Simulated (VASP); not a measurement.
# Al8C in VASP: a series of runs

The runs below take Al8C through single point, with PBE.

Everything below comes from runs of VASP 6.6.1. Logs are shortened: lines on timing, memory, paths and dates and some standing lists are left out, and cuts for length are marked.

### 1 The cell of the first run

The cell holds a slab with vacuum, 9 atoms: a = 2.854 Å, b = 2.854 Å, c = 33.476 Å, α = 90.00°, β = 90.00°, γ = 120.00°.

### 2 Single point, PBE

Contents of INCAR:

```
PREC = Accurate
ENCUT = 520
EDIFF = 1E-6
ISMEAR = 0
SIGMA = 0.1
LREAL = False
LASPH = True
NELM = 120
ALGO = Normal
ISIF = 2
LWAVE = False
LCHARG = False
LDIPOL = True
IDIPOL = 3
DIPOL = 0.5 0.5 0.399
GGA = PE
NBANDS = 24
GGA_COMPAT = False
NELMDL = -8
```

Contents of KPOINTS:

```
Automatic mesh
0
Gamma
  9 9 1
```

Contents of POSCAR:

```
Al8C
1.0
    2.8543223330      0.0000000000      0.0000000000
   -1.4271611665      2.4719156510      0.0000000000
    0.0000000000      0.0000000000     33.4760593533
Al C
8 1
Direct
    0.3333333333      0.6666666667      0.1194883770
    0.0000000000      0.0000000000      0.1895622803
    0.6666666667      0.3333333333      0.2596361837
    0.0000000000      0.0000000000      0.3297100869
    0.3333333333      0.6666666667      0.3992195594
    0.0000000000      0.0000000000      0.4696536480
    0.6666666667      0.3333333333      0.5400996810
    0.0000000000      0.0000000000      0.6116627748
    0.2222222222     -0.2222222222      0.6752903355
```

Potentials or basis: VASP PAW PBE potentials, release 64 (Al, C).

Launch:

```bash
$ cat potpaw_PBE.64/Al/POTCAR potpaw_PBE.64/C/POTCAR > POTCAR
$ mpirun -np 1 vasp_std > vasp.out
```

OUTCAR:

```text
PREC = Accurate
   ENCUT = 520
   EDIFF = 1E-6
   ISMEAR = 0
   LREAL = False
   LASPH = True
   NELM = 120
   ISIF = 2
   GGA = PE
   NELMDL = -8

 ion  position               nearest neighbor table
   1  0.333  0.667  0.119-   2 2.87   2 2.87   2 2.87
   2  0.000  0.000  0.190-   1 2.87   1 2.87   1 2.87   3 2.87   3 2.87   3 2.87
   3  0.667  0.333  0.260-   4 2.87   4 2.87   4 2.87   2 2.87   2 2.87   2 2.87
   4  0.000  0.000  0.330-   5 2.85   5 2.85   5 2.85   3 2.87   3 2.87   3 2.87
   5  0.333  0.667  0.399-   4 2.85   4 2.85   4 2.85   6 2.88   6 2.88   6 2.88
   6  0.000  0.000  0.470-   5 2.88   5 2.88   5 2.88   7 2.88   7 2.88   7 2.88
   7  0.667  0.333  0.540-   6 2.88   6 2.88   6 2.88   8 2.91   8 2.91   8 2.91
   8  0.000  0.000  0.612-   9 2.40   7 2.91   7 2.91   7 2.91
   9  0.222  0.778  0.675-   8 2.40

  LATTYP: Found a hexagonal cell.
 ALAT       =     2.8543223330
 C/A-ratio  =    11.7281986573

  Lattice vectors:

 A1 = (   2.8543223330,   0.0000000000,   0.0000000000)
 A2 = (  -1.4271611665,   2.4719156510,   0.0000000000)
 A3 = (   0.0000000000,   0.0000000000,  33.4760593533)

Analysis of symmetry for initial positions (statically):
=====================================================================
 Subroutine PRICEL returns:
 Original cell was already a primitive cell.

 Routine SETGRP: Setting up the symmetry group for a
 hexagonal supercell.

 Subroutine GETGRP returns: Found  2 space group operations
 (whereof  2 operations were pure point group operations)
 out of a pool of 24 trial point group operations.

The static configuration has the point symmetry C_1h.

Analysis of symmetry for dynamics (positions and initial velocities):
=====================================================================
 Subroutine PRICEL returns:
 Original cell was already a primitive cell.

 Routine SETGRP: Setting up the symmetry group for a
 hexagonal supercell.

 Subroutine GETGRP returns: Found  2 space group operations
 (whereof  2 operations were pure point group operations)
 out of a pool of 24 trial point group operations.

The dynamic configuration has the point symmetry C_1h.

 Subroutine INISYM returns: Found  2 space group operations
 (whereof  2 operations are pure point group operations),
 and found     1 'primitive' translations

----------------------------------------------------------------------------------------

                                     Primitive cell

  volume of cell :     236.1952

  direct lattice vectors                    reciprocal lattice vectors
[... 118 lines left out ...]
   IMIX   =      4    mixing-type and parameters
     AMIX     =   0.40;   BMIX     =  1.00
     AMIX_MAG =   1.60;   BMIX_MAG =  1.00
  volume/ion in A,a.u.               =      26.24       177.10
  Fermi-wavevector in a.u.,A,eV,Ry     =   0.804212  1.519740  8.799661  0.646757
  Thomas-Fermi vector in A             =   1.912226
   LORBIT       =      0    0 simple, 1 ext, 2 COOP (PROOUT), +10 PAW based schemes
   GGA     = PE    functional components
   LHFCALC =     F    Hartree Fock is set to
   AEXX    =    0.0000 exact exchange contribution
   IVDW    =     0    specifies the selected vdW correction
   LEPSILON=     F    determine dielectric tensor
   LRPA    =     F    only Hartree local field effects (RPA)
 non-spin polarized calculation
 Gauss-broadening in eV      SIGMA  =   0.10
  energy-cutoff  :      520.00
  volume of cell :      236.20
 maximum number of plane-waves:      6403
 NGX is ok and might be reduce to    24
   NGX = 11   NGY = 11   NGZ =125

 dipolmoment           0.000000      0.000000     -0.027588 electrons x Angstroem

 number of electron      28.0000000 magnetization

 dipolmoment           0.000000      0.000000      0.100682 electrons x Angstroem

 Free energy of the ion-electron system (eV)
  ---------------------------------------------------
  ext. energy  EPLUGINS =         0.00000000
  ---------------------------------------------------
  free energy    TOTEN  =       -33.37016902 eV

  energy without entropy =      -33.34786184  energy(sigma->0) =      -33.35901543

 E-fermi :   2.4472     XC(G=0):  -6.7632

 val. band max:        2.4335813806   @ k =  -0.2222  -0.4444   0.0000
 cond. band min:       2.4614458840   @ k =   0.4444   0.3333   0.0000
 fundamental gap:      0.0278645034
 Fermi energy:         2.4471900306

 k-point     1 :       0.0000    0.0000    0.0000
  band No.  band energies     occupation
      1      -8.6117      2.00000
      2      -8.4878      2.00000
      3      -8.1641      2.00000
      4      -7.6694      2.00000
      5      -6.9584      2.00000
      6      -6.1337      2.00000
[... 637 lines left out ...]
     23       4.0855      0.00000
     24       4.5480      0.00000

 [... further k-points ...]

------------------------ aborting loop because EDIFF is reached ----------------------------------------

 vacuum level on the upper side and lower side of the slab       (xc-potential included)         1.235        -1.301

  FORCE on cell =-STRESS in cart. coord.  units (eV):
  Direction    XX          YY          ZZ          XY          YZ          ZX
  --------------------------------------------------------------------------------------
  -------------------------------------------------------------------------------------
  Total       -4.0914848     -3.7404191     -3.3747987      0.3040318      0.0465082     -0.0805546
  in kB      -27.7536769    -25.3723011    -22.8921967      2.0623320      0.3154779     -0.5464242
  external PRESSURE =     -25.3393915 kB  Pullay stress =       0.0000000 kB

 VOLUME and BASIS-vectors are now :
 -----------------------------------------------------------------------------
  energy-cutoff  :      520.00
  volume of cell :      236.20
      direct lattice vectors                 reciprocal lattice vectors
     2.854322333  0.000000000  0.000000000     0.350345856  0.202272274  0.000000000
    -1.427161166  2.471915651  0.000000000     0.000000000  0.404544548  0.000000000
     0.000000000  0.000000000 33.476059353     0.000000000  0.000000000  0.029872094

 POSITION                                       TOTAL-FORCE (eV/Angst)
 -----------------------------------------------------------------------------------
     -0.00000      1.64794      4.00000        -0.001569      0.000906     -0.110877
      0.00000      0.00000      6.34580         0.006366     -0.003675      0.010118
      1.42716      0.82397      8.69160         0.002568     -0.001482      0.034419
      0.00000      0.00000     11.03739         0.008174     -0.004719     -0.067978
     -0.00000      1.64794     13.36430        -0.005242      0.003026      0.169106
      0.00000      0.00000     15.72215        -0.009354      0.005401     -0.105722
      1.42716      0.82397     18.08041        -0.022371      0.012916      0.158903
      0.00000      0.00000     20.47606         0.041957     -0.024224      1.888671
     -0.47572      1.92260     22.60606        -0.020529      0.011853     -1.976641
 -----------------------------------------------------------------------------------
    total drift:                                0.000081     -0.000047     -0.000222

  FREE ENERGIE OF THE ION-ELECTRON SYSTEM (eV)
  ---------------------------------------------------
  free  energy   TOTEN  =       -33.3701690219 eV

  energy  without entropy=      -33.3478618400  energy(sigma->0) =      -33.35901543

 vacuum level on the upper side and lower side of the slab         9.115         6.535
```

OSZICAR:

```text
N       E                     dE             d eps       ncg     rms          rms(c)
DAV:   1     0.624684145055E+02    0.62468E+02   -0.95989E+03  1200   0.893E+02
DAV:   2    -0.279306264849E+02   -0.90399E+02   -0.83566E+02  1616   0.139E+02
DAV:   3    -0.336232634926E+02   -0.56926E+01   -0.53980E+01  1712   0.311E+01
[... 25 lines left out ...]
DAV:  29    -0.333701541645E+02   -0.11509E-04   -0.47784E-07   928   0.272E-03    0.346E-03
DAV:  30    -0.333701617337E+02   -0.75692E-05   -0.28377E-07   952   0.205E-03    0.318E-03
DAV:  31    -0.333701664826E+02   -0.47489E-05   -0.41981E-07   896   0.205E-03    0.220E-03
DAV:  32    -0.333701682569E+02   -0.17743E-05   -0.31290E-07   848   0.183E-03    0.120E-03
DAV:  33    -0.333701690219E+02   -0.76498E-06   -0.36698E-07   920   0.203E-03
   1 F= -.33370169E+02 E0= -.33359015E+02  d E =-.223072E-01
```

It took 7.3 min on 1 thread of Intel Xeon 8481C, shared host; peak memory 0.43 GiB.

What came out:

- Free energy: -33.3702 eV
- Largest force: 1.977 eV/Å
- Band gap on the k mesh: zero (bands 14 and 15 overlap by 3.37 eV)

Forces in eV/Å, atoms in the order of the input:
```
Al  -0.002  0.001 -0.111
Al   0.006 -0.004  0.010
Al   0.003 -0.001  0.034
Al   0.008 -0.005 -0.068
Al  -0.005  0.003  0.169
Al  -0.009  0.005 -0.106
Al  -0.022  0.013  0.159
Al   0.042 -0.024  1.889
C   -0.021  0.012 -1.977
```

### 3 Single point, PBE

Contents of INCAR:

```
SYSTEM = Al8C
  PREC = Accurate
  ENCUT = 520
  EDIFF = 1E-6
  ISMEAR = 0
  SIGMA = 0.1
  LREAL = .False.
  LASPH = .True.
  NELM = 120
  ALGO = Normal
  ISIF = 2
  LWAVE = .False.
  LCHARG = .False.
  LDIPOL = .True.
  IDIPOL = 3
  DIPOL = 0.5 0.5 0.397
  GGA = PE
  NBANDS = 24
  GGA_COMPAT = .False.
  NELMDL = -8
```

Contents of KPOINTS:

```
regular mesh
0
Gamma
  9 9 1
  0 0 0
```

Edit POSCAR of step 2 so:

```diff
@@ -16,2 +16,2 @@
     0.0000000000      0.0000000000      0.6116627748
-    0.2222222222     -0.2222222222      0.6752903355
+    0.4444444444     -0.4444444444      0.6528862649
```

Potentials or basis: VASP PAW PBE potentials, release 64 (Al, C).

Launch:

```bash
$ cat potpaw_PBE.64/Al/POTCAR potpaw_PBE.64/C/POTCAR > POTCAR
$ mpirun -np 1 vasp_std > vasp.out
```

OUTCAR:

```text
SYSTEM = Al8C
   PREC = Accurate
   ENCUT = 520
   EDIFF = 1E-6
   ISMEAR = 0
   LREAL = .False.
   LASPH = .True.
   NELM = 120
   ISIF = 2
   GGA = PE
   NELMDL = -8

 ion  position               nearest neighbor table
   1  0.333  0.667  0.119-   2 2.87   2 2.87   2 2.87
   2  0.000  0.000  0.190-   1 2.87   1 2.87   1 2.87   3 2.87   3 2.87   3 2.87
   3  0.667  0.333  0.260-   4 2.87   4 2.87   4 2.87   2 2.87   2 2.87   2 2.87
   4  0.000  0.000  0.330-   5 2.85   5 2.85   5 2.85   3 2.87   3 2.87   3 2.87
   5  0.333  0.667  0.399-   4 2.85   4 2.85   4 2.85   6 2.88   6 2.88   6 2.88
   6  0.000  0.000  0.470-   5 2.88   5 2.88   5 2.88   7 2.88   7 2.88   7 2.88
   7  0.667  0.333  0.540-   6 2.88   6 2.88   6 2.88   8 2.91   8 2.91   8 2.91
   8  0.000  0.000  0.612-   9 2.00   9 2.00   9 2.59   7 2.91   7 2.91   7 2.91
   9  0.444  0.556  0.653-   8 2.00   8 2.00   8 2.59

  LATTYP: Found a hexagonal cell.
 ALAT       =     2.8543223330
 C/A-ratio  =    11.7281986573

  Lattice vectors:

 A1 = (   2.8543223330,   0.0000000000,   0.0000000000)
 A2 = (  -1.4271611665,   2.4719156510,   0.0000000000)
 A3 = (   0.0000000000,   0.0000000000,  33.4760593533)

Analysis of symmetry for initial positions (statically):
=====================================================================
 Subroutine PRICEL returns:
 Original cell was already a primitive cell.

 Routine SETGRP: Setting up the symmetry group for a
 hexagonal supercell.

 Subroutine GETGRP returns: Found  2 space group operations
 (whereof  2 operations were pure point group operations)
 out of a pool of 24 trial point group operations.

The static configuration has the point symmetry C_1h.

Analysis of symmetry for dynamics (positions and initial velocities):
=====================================================================
[... 152 lines left out ...]
   LEPSILON=     F    determine dielectric tensor
   LRPA    =     F    only Hartree local field effects (RPA)
 non-spin polarized calculation
 Gauss-broadening in eV      SIGMA  =   0.10
  energy-cutoff  :      520.00
  volume of cell :      236.20
 maximum number of plane-waves:      6403
 NGX is ok and might be reduce to    24
   NGX = 11   NGY = 11   NGZ =125

 number of electron      28.0000000 magnetization

 dipolmoment           0.000000      0.000000      0.116699 electrons x Angstroem

 Free energy of the ion-electron system (eV)
  ---------------------------------------------------
  ext. energy  EPLUGINS =         0.00000000
  ---------------------------------------------------
  free energy    TOTEN  =       -34.50137855 eV

  energy without entropy =      -34.47992154  energy(sigma->0) =      -34.49065005

 E-fermi :   2.2819     XC(G=0):  -6.6195

 val. band max:        2.2753467346   @ k =   0.3333   0.2222   0.0000
 cond. band min:       2.2915333930   @ k =   0.4444   0.4444   0.0000
 fundamental gap:      0.0161866584
 Fermi energy:         2.2818816422

 k-point     1 :       0.0000    0.0000    0.0000
  band No.  band energies     occupation
      1     -10.2685      2.00000
      2      -8.7355      2.00000
      3      -8.3734      2.00000
      4      -7.8478      2.00000
      5      -7.0701      2.00000
      6      -6.1584      2.00000
[... 637 lines left out ...]
     23       4.0505      0.00000
     24       4.7526      0.00000

 [... further k-points ...]

------------------------ aborting loop because EDIFF is reached ----------------------------------------

 vacuum level on the upper side and lower side of the slab       (xc-potential included)         1.277        -1.644

  FORCE on cell =-STRESS in cart. coord.  units (eV):
  Direction    XX          YY          ZZ          XY          YZ          ZX
  --------------------------------------------------------------------------------------
  -------------------------------------------------------------------------------------
  Total       -1.9523173     -0.4496529      0.6722190      1.3013455      0.2891986     -0.5009068
  in kB      -13.2431102     -3.0501208      4.5598480      8.8273878      1.9617146     -3.3977901
  external PRESSURE =      -3.9111277 kB  Pullay stress =       0.0000000 kB

 VOLUME and BASIS-vectors are now :
 -----------------------------------------------------------------------------
  energy-cutoff  :      520.00
  volume of cell :      236.20
      direct lattice vectors                 reciprocal lattice vectors
     2.854322333  0.000000000  0.000000000     0.350345856  0.202272274  0.000000000
    -1.427161166  2.471915651  0.000000000     0.000000000  0.404544548  0.000000000
     0.000000000  0.000000000 33.476059353     0.000000000  0.000000000  0.029872094

 POSITION                                       TOTAL-FORCE (eV/Angst)
 -----------------------------------------------------------------------------------
     -0.00000      1.64794      4.00000        -0.002040      0.001178     -0.092434
      0.00000      0.00000      6.34580         0.001033     -0.000596      0.021850
      1.42716      0.82397      8.69160        -0.006749      0.003896     -0.000765
      0.00000      0.00000     11.03739        -0.004139      0.002390     -0.084011
     -0.00000      1.64794     13.36430         0.020925     -0.012081      0.196596
      0.00000      0.00000     15.72215        -0.009388      0.005420     -0.133579
      1.42716      0.82397     18.08041         0.030424     -0.017565      0.044230
      0.00000      0.00000     20.47606         0.304403     -0.175747      0.390169
      0.47572      1.37329     21.85606        -0.334468      0.193105     -0.342056
 -----------------------------------------------------------------------------------
    total drift:                                0.000217     -0.000125     -0.000100

  FREE ENERGIE OF THE ION-ELECTRON SYSTEM (eV)
  ---------------------------------------------------
  free  energy   TOTEN  =       -34.5013785533 eV

  energy  without entropy=      -34.4799215394  energy(sigma->0) =      -34.49065005

 vacuum level on the upper side and lower side of the slab         9.260         6.278
```

OSZICAR:

```text
N       E                     dE             d eps       ncg     rms          rms(c)
DAV:   1     0.690330448822E+02    0.69033E+02   -0.96521E+03  1200   0.894E+02
DAV:   2    -0.281126707777E+02   -0.97146E+02   -0.90194E+02  1640   0.144E+02
[... 34 lines left out ...]
DAV:  37    -0.345013639611E+02   -0.26767E-05   -0.18264E-06  1048   0.452E-03    0.368E-03
DAV:  38    -0.345013702683E+02   -0.63072E-05   -0.68679E-07   864   0.280E-03    0.323E-03
DAV:  39    -0.345013732065E+02   -0.29382E-05   -0.40430E-07   952   0.228E-03    0.275E-03
DAV:  40    -0.345013764953E+02   -0.32888E-05   -0.66907E-07  1000   0.260E-03    0.188E-03
DAV:  41    -0.345013778433E+02   -0.13480E-05   -0.25164E-07   888   0.178E-03    0.147E-03
DAV:  42    -0.345013785533E+02   -0.71001E-06   -0.84363E-08   816   0.126E-03
   1 F= -.34501379E+02 E0= -.34490650E+02  d E =-.214570E-01
```

stdout:

```text
POSCAR found type information on POSCAR AlC
 POSCAR found :  2 types and       9 ions
 scaLAPACK will be used
 LDA part: xc-table for (Slater+PW92), standard interpolation
 POSCAR, INCAR and KPOINTS ok, starting setup
 FFT: planning ... GRIDC
 FFT: planning ... GRID_SOFT
 FFT: planning ... GRID
 WAVECAR not read
 entering main loop
```

Wall time 7.3 min (1 thread of Intel Xeon (Emerald Rapids), shared host); peak memory 0.43 GiB.

What came out:

| Property | Result |
| --- | --- |
| Free energy | -34.5014 eV |
| Largest force | 0.525 eV/Å |
| Band gap on the k mesh | zero (bands 14 and 15 overlap by 3.22 eV) |

Forces in eV/Å, atoms in the order of the input:
```
Al  -0.002  0.001 -0.092
Al   0.001 -0.001  0.022
Al  -0.007  0.004 -0.001
Al  -0.004  0.002 -0.084
Al   0.021 -0.012  0.197
Al  -0.009  0.005 -0.134
Al   0.030 -0.018  0.044
Al   0.304 -0.176  0.390
C   -0.334  0.193 -0.342
```

The gap in the log of VASP goes by the Fermi energy; the results here count the filled bands.